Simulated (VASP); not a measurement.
# BiAu2 (Fd-3m) in VASP: single point with PBEsol

Aim: the single point of BiAu2 with PBEsol.

Everything below comes from runs of VASP 6.6.1. Logs are shortened: lines on timing, memory, paths and dates and some standing lists are left out, and cuts for length are marked.

## Step 1: The cell of the first run

It takes space group Fd-3m (No. 227, cubic). The conventional cell has a = 7.944 Å, b = 7.944 Å, c = 7.944 Å, α = 90.00°, β = 90.00°, γ = 90.00°. Bi (site symmetry -43m) has 12 Au at 3.29 Å and 4 Bi at 3.44 Å within 4.3 Å. Au (site symmetry -3m) has 6 Au at 2.81 Å and 6 Bi at 3.29 Å within 3.7 Å.

## Step 2: Single point, PBEsol

Input file POSCAR:

```
BiAu2
1.0
    0.0000000000      3.9722174839      3.9722174839
    3.9722174839      0.0000000000      3.9722174839
    3.9722174839      3.9722174839      0.0000000000
Bi Au
2 4
Direct
    0.0000000000      0.0000000000      0.0000000000
    0.2500000000      0.2500000000      0.2500000000
    0.6250000000      0.6250000000      0.6250000000
    0.1250000000      0.6250000000      0.6250000000
    0.6250000000      0.6250000000      0.1250000000
    0.6250000000      0.1250000000      0.6250000000
```

Input file INCAR.step1:

```
PREC = Accurate ; ENCUT = 520
EDIFF = 1E-6 ; ISMEAR = 0
SIGMA = 0.1 ; LREAL = F
LASPH = T ; NELM = 80
ALGO = Fast ; ISIF = 2
LWAVE = F ; LCHARG = T
LMAXMIX = 4 ; GGA = PS
NBANDS = 46
```

Input file KPOINTS.step1:

```
regular mesh
0
Gamma
  8 8 8
```

Input file INCAR.step2:

```
PREC = Accurate ; ENCUT = 520
EDIFF = 1E-6 ; ISMEAR = -5
SIGMA = 0.1 ; LREAL = F
LASPH = T ; NELM = 80
ALGO = Fast ; ISIF = 2
LWAVE = F ; LCHARG = F
LMAXMIX = 4 ; GGA = PS
LORBIT = 11 ; NEDOS = 1001
ICHARG = 11
```

Input file KPOINTS.step2:

```
regular mesh
0
Gamma
  12 12 12
```

Potentials or basis: VASP PAW PBE potentials, release 64 (Bi_d, Au).

Started as:

```
$ cat potpaw_PBE.64/Bi_d/POTCAR potpaw_PBE.64/Au/POTCAR > POTCAR
$ cp INCAR.step1 INCAR
$ cp KPOINTS.step1 KPOINTS
$ mpirun -np 1 vasp_std > vasp.out
$ cp INCAR.step2 INCAR
$ cp KPOINTS.step2 KPOINTS
$ mpirun -np 1 vasp_std > vasp.out
```

OUTCAR:

```text
PREC = Accurate
   ENCUT = 520
   EDIFF = 1E-6
   ISMEAR = -5
   LREAL = F
   LASPH = T
   NELM = 80
   ISIF = 2
   GGA = PS
   LORBIT = 11
   ICHARG = 11

 ion  position               nearest neighbor table
   1  0.000  0.000  0.000-   3 3.29   5 3.29   6 3.29   3 3.29   4 3.29   5 3.29   3 3.29   4 3.29
                             6 3.29   4 3.29   5 3.29   6 3.29   2 3.44   2 3.44   2 3.44   2 3.44
   2  0.250  0.250  0.250-   4 3.29   5 3.29   6 3.29   3 3.29   4 3.29   6 3.29   3 3.29   4 3.29
                             5 3.29   3 3.29   5 3.29   6 3.29   1 3.44   1 3.44   1 3.44   1 3.44
   3  0.625  0.625  0.625-   4 2.81   5 2.81   6 2.81   5 2.81   6 2.81   4 2.81   1 3.29   2 3.29
                             1 3.29   2 3.29   1 3.29   2 3.29
   4  0.125  0.625  0.625-   3 2.81   5 2.81   6 2.81   3 2.81   5 2.81   6 2.81   2 3.29   1 3.29
                             1 3.29   2 3.29   2 3.29   1 3.29
   5  0.625  0.625  0.125-   3 2.81   3 2.81   4 2.81   6 2.81   6 2.81   4 2.81   1 3.29   2 3.29
                             1 3.29   2 3.29   1 3.29   2 3.29
   6  0.625  0.125  0.625-   3 2.81   5 2.81   3 2.81   4 2.81   5 2.81   4 2.81   2 3.29   1 3.29
                             2 3.29   2 3.29   1 3.29   1 3.29

  LATTYP: Found a face centered cubic cell.
 ALAT       =     7.9444349678

  Lattice vectors:

 A1 = (   0.0000000000,   3.9722174839,   3.9722174839)
 A2 = (   3.9722174839,   0.0000000000,   3.9722174839)
 A3 = (   3.9722174839,   3.9722174839,   0.0000000000)

Analysis of symmetry for initial positions (statically):
=====================================================================
 Subroutine PRICEL returns:
 Original cell was already a primitive cell.

 Routine SETGRP: Setting up the symmetry group for a
 face centered cubic supercell.

 Subroutine GETGRP returns: Found 48 space group operations
 (whereof 24 operations were pure point group operations)
 out of a pool of 48 trial point group operations.

The static configuration has the point symmetry T_d .
 The point group associated with its full space group is O_h .

Analysis of symmetry for dynamics (positions and initial velocities):
=====================================================================
 Subroutine PRICEL returns:
 Original cell was already a primitive cell.

 Routine SETGRP: Setting up the symmetry group for a
 face centered cubic supercell.

 Subroutine GETGRP returns: Found 48 space group operations
 (whereof 24 operations were pure point group operations)
 out of a pool of 48 trial point group operations.

The dynamic configuration has the point symmetry T_d .
 The point group associated with its full space group is O_h .

 Subroutine INISYM returns: Found 48 space group operations
 (whereof 24 operations are pure point group operations),
 and found     1 'primitive' translations

----------------------------------------------------------------------------------------

                                     Primitive cell

  volume of cell :     125.3514

  direct lattice vectors                    reciprocal lattice vectors
     0.000000000  3.972217484  3.972217484    -0.125874276  0.125874276  0.125874276
     3.972217484  0.000000000  3.972217484     0.125874276 -0.125874276  0.125874276
     3.972217484  3.972217484  0.000000000     0.125874276  0.125874276 -0.125874276

  length of vectors
     5.617563838  5.617563838  5.617563838     0.218020641  0.218020641  0.218020641

  position of ions in fractional coordinates (direct lattice)
     0.000000000  0.000000000  0.000000000
     0.250000000  0.250000000  0.250000000
     0.625000000  0.625000000  0.625000000
     0.125000000  0.625000000  0.625000000
     0.625000000  0.625000000  0.125000000
     0.625000000  0.125000000  0.625000000

  ion indices of the primitive-cell ions
   primitive index   ion index
                 1           1
                 2           2
                 3           3
                 4           4
                 5           5
                 6           6

----------------------------------------------------------------------------------------

 KPOINTS: regular mesh

Automatic generation of k-mesh.
 Grid dimensions read from file:
 generate k-points for:   12   12   12

 Generating k-lattice:

  Cartesian coordinates                     Fractional coordinates (reciprocal lattice)
    -0.010489523  0.010489523  0.010489523     0.083333333  0.000000000  0.000000000
     0.010489523 -0.010489523  0.010489523     0.000000000  0.083333333  0.000000000
     0.010489523  0.010489523 -0.010489523     0.000000000  0.000000000  0.083333333

  Length of vectors
     0.018168387  0.018168387  0.018168387

  Shift w.r.t. Gamma in fractional coordinates (k-lattice)
     0.000000000  0.000000000  0.000000000

 TETIRR: Found    247 inequivalent tetrahedra from    10368

 Subroutine IBZKPT returns following result:
 ===========================================

 Found     72 irreducible k-points:

 Following reciprocal coordinates:
            Coordinates               Weight
  0.000000  0.000000  0.000000      1.000000
  0.083333  0.000000  0.000000      8.000000
  0.166667  0.000000  0.000000      8.000000
  0.250000  0.000000  0.000000      8.000000
  0.333333  0.000000  0.000000      8.000000
  0.416667  0.000000  0.000000      8.000000
[... 16 lines left out ...]
  0.500000  0.166667  0.000000     24.000000
 -0.416667  0.166667  0.000000     24.000000
 [... further k-points ...]
   k-points           NKPTS =     72   k-points in BZ     NKDIM =     72   number of bands    NBANDS=     44
   number of dos      NEDOS =   1001   number of ions     NIONS =      6
   total plane-waves  NPLWV =  74088
   dimension x,y,z NGX =    42 NGY =   42 NGZ =   42
   dimension x,y,z NGXF=    84 NGYF=   84 NGZF=   84
   ions per type =               2   4
   NGX,Y,Z   is equivalent  to a cutoff of  12.43, 12.43, 12.43 a.u.
   NGXF,Y,Z  is equivalent  to a cutoff of  24.86, 24.86, 24.86 a.u.
 SYSTEM =  unknown system
   PREC   = accura    normal or accurate (medium, high low for compatibility)
   ISTART =      0    job   : 0-new  1-cont  2-samecut
   ICHARG =     11    charge: 1-file 2-atom 10-const
   ISPIN  =      1    spin polarized calculation?
   LNONCOLLINEAR =      F non collinear calculations
   LSORBIT =      F    spin-orbit coupling
   LASPH  =      T    aspherical Exc in radial PAW
   ENCUT  =  520.0 eV  38.22 Ry    6.18 a.u.  10.44 10.44 10.44*2*pi/ulx,y,z
   NELM   =     80;   NELMIN=  2; NELMDL=  0     # of ELM steps
   EDIFF  = 0.1E-05   stopping-criterion for ELM
   LREAL  =      F    real-space projection
   EDIFFG = 0.1E-04   stopping-criterion for IOM
   NSW    =      0    number of steps for IOM
   IBRION =     -1    ionic relax: 0-MD 1-quasi-New 2-CG
   NFREE  =      0    steps in history (QN), initial steepest desc. (CG)
   ISIF   =      2    stress and relaxation
   ISYM   =      2    0-nonsym 1-usesym 2-fastsym
   POTIM  = 0.5000    time-step for ionic-motion
   TEBEG  =    0.0;   TEEND  =   0.0 temperature during run
   PSTRESS=    0.0 pullay stress
   NELECT =      74.0000    total number of electrons
   NUPDOWN=      -1.0000    fix difference up-down
   EMIN   =  10.00;   EMAX   =-10.00  energy-range for DOS
   EFERMI =   0.00;   METHOD = LEGACY
   ISMEAR =    -5;   SIGMA  =   0.10  broadening in eV -4-tet -1-fermi 0-gaus
   EFERMI_NEDOS =   21; number of points for ismear=-14 and -15
   IALGO  =     68    algorithm
   IMIX   =      4    mixing-type and parameters
     AMIX     =   0.40;   BMIX     =  1.00
     AMIX_MAG =   1.60;   BMIX_MAG =  1.00
  volume/ion in A,a.u.               =      20.89       140.99
  Fermi-wavevector in a.u.,A,eV,Ry     =   1.373333  2.595222 25.661164  1.886042
  Thomas-Fermi vector in A             =   2.498859
   LORBIT       =     11    0 simple, 1 ext, 2 COOP (PROOUT), +10 PAW based schemes
   GGA     = PS    functional components
   LHFCALC =     F    Hartree Fock is set to
   AEXX    =    0.0000 exact exchange contribution
   IVDW    =     0    specifies the selected vdW correction
   LEPSILON=     F    determine dielectric tensor
   LRPA    =     F    only Hartree local field effects (RPA)
 non-spin polarized calculation
 RMM-DIIS sequential band-by-band and
 Fermi weights with tetrahedron method with Bloechl corrections
  energy-cutoff  :      520.00
  volume of cell :      125.35
 maximum number of plane-waves:      3404
 NGX is ok and might be reduce to    42

 number of electron      73.9999985 magnetization

 Free energy of the ion-electron system (eV)
  ---------------------------------------------------
  ext. energy  EPLUGINS =         0.00000000
  ---------------------------------------------------
  free energy    TOTEN  =       -24.68558392 eV

  energy without entropy =      -24.68558392  energy(sigma->0) =      -24.68558392

 E-fermi :   9.0632     XC(G=0): -11.9771

 val. band max:        9.1443602987   @ k =   0.0000   0.0000   0.0000
 cond. band min:       9.0109539119   @ k =   0.1667   0.0000   0.0000
 fundamental gap:     -0.1334063868
 Fermi energy:         9.0631980062

 k-point     1 :       0.0000    0.0000    0.0000
  band No.  band energies     occupation
      1     -13.9614      2.00000
      2     -13.9614      2.00000
      3     -13.9614      2.00000
      4     -13.9429      2.00000
      5     -13.9429      2.00000
      6     -13.8719      2.00000
[... 36 lines left out ...]
     43      12.5870      0.00000
     44      12.5870      0.00000

 k-point     2 :       0.0833    0.0000    0.0000
  band No.  band energies     occupation
      1     -13.9626      2.00000
      2     -13.9626      2.00000
      3     -13.9608      2.00000
      4     -13.9414      2.00000
      5     -13.9414      2.00000
      6     -13.8743      2.00000
[... 36 lines left out ...]
     43      12.8655      0.00000
     44      12.8672      0.00000

 k-point     3 :       0.1667    0.0000    0.0000
  band No.  band energies     occupation
      1     -13.9650      2.00000
      2     -13.9650      2.00000
      3     -13.9590      2.00000
      4     -13.9381      2.00000
      5     -13.9381      2.00000
      6     -13.8782      2.00000
[... 36 lines left out ...]
     43      13.5496      0.00000
     44      13.5637      0.00000

 k-point     4 :       0.2500    0.0000    0.0000
  band No.  band energies     occupation
      1     -13.9672      2.00000
      2     -13.9672      2.00000
      3     -13.9568      2.00000
      4     -13.9346      2.00000
      5     -13.9346      2.00000
      6     -13.8819      2.00000
[... 882 lines left out ...]
     43      13.1271      0.00000
     44      13.8817      0.00000

 k-point    23 :       0.5000    0.1667    0.0000
  band No.  band energies     occupation
      1     -13.9758      2.00000
      2     -13.9713      2.00000
      3     -13.9464      2.00000
      4     -13.9261      2.00000
      5     -13.9236      2.00000
      6     -13.8960      2.00000
[... 36 lines left out ...]
     43      13.8299      0.00000
     44      13.9671      0.00000

 k-point    24 :      -0.4167    0.1667    0.0000
  band No.  band energies     occupation
      1     -13.9759      2.00000
      2     -13.9719      2.00000
      3     -13.9445      2.00000
      4     -13.9264      2.00000
      5     -13.9244      2.00000
      6     -13.8925      2.00000
[... 36 lines left out ...]
     43      14.2368      0.00000
     44      14.6685      0.00000

 [... further k-points ...]

------------------------ aborting loop because EDIFF is reached ----------------------------------------

  FORCE on cell =-STRESS in cart. coord.  units (eV):
  Direction    XX          YY          ZZ          XY          YZ          ZX
  --------------------------------------------------------------------------------------
  -------------------------------------------------------------------------------------
  Total       -0.2287572     -0.2287572     -0.2287572     -0.0000000      0.0000000      0.0000000
  in kB       -2.9238587     -2.9238587     -2.9238587     -0.0000000      0.0000000      0.0000000
  external PRESSURE =      -2.9238587 kB  Pullay stress =       0.0000000 kB

 VOLUME and BASIS-vectors are now :
 -----------------------------------------------------------------------------
  energy-cutoff  :      520.00
  volume of cell :      125.35
      direct lattice vectors                 reciprocal lattice vectors
     0.000000000  3.972217484  3.972217484    -0.125874276  0.125874276  0.125874276
     3.972217484  0.000000000  3.972217484     0.125874276 -0.125874276  0.125874276
     3.972217484  3.972217484  0.000000000     0.125874276  0.125874276 -0.125874276

 POSITION                                       TOTAL-FORCE (eV/Angst)
 -----------------------------------------------------------------------------------
      0.00000      0.00000      0.00000         0.000000      0.000000      0.000000
      1.98611      1.98611      1.98611        -0.000000     -0.000000     -0.000000
      4.96527      4.96527      4.96527         0.000000      0.000000     -0.000000
      4.96527      2.97916      2.97916         0.000000      0.000000     -0.000000
      2.97916      2.97916      4.96527         0.000000      0.000000     -0.000000
      2.97916      4.96527      2.97916         0.000000      0.000000     -0.000000
 -----------------------------------------------------------------------------------
    total drift:                                0.000000      0.000000      0.000000

  FREE ENERGIE OF THE ION-ELECTRON SYSTEM (eV)
  ---------------------------------------------------
  free  energy   TOTEN  =       -24.6855839237 eV

  energy  without entropy=      -24.6855839237  energy(sigma->0) =      -24.68558392

 total charge

# of ion       s       p       d       tot
------------------------------------------
    1        1.590   1.140   9.937  12.667
    2        1.590   1.140   9.937  12.667
    3        0.585   0.358   8.729   9.671
    4        0.585   0.358   8.729   9.671
    5        0.585   0.358   8.729   9.671
    6        0.585   0.358   8.729   9.671
--------------------------------------------------
tot          5.518   3.711  54.789  64.018
```

Run time: 8.1 min. Hardware: 1 thread of Oxide Virtual Turin-like, shared host; peak memory 0.42 GiB.

Results:

```yaml
Valence_electrons_inside_the_program's_atomic_spheres: Bi 12.67; Au 9.67
```

Caveat: the PAW data sets were made with another functional, which shifts forces and pressure a little; spin-orbit coupling is left out, which moves the levels of the heavy elements.
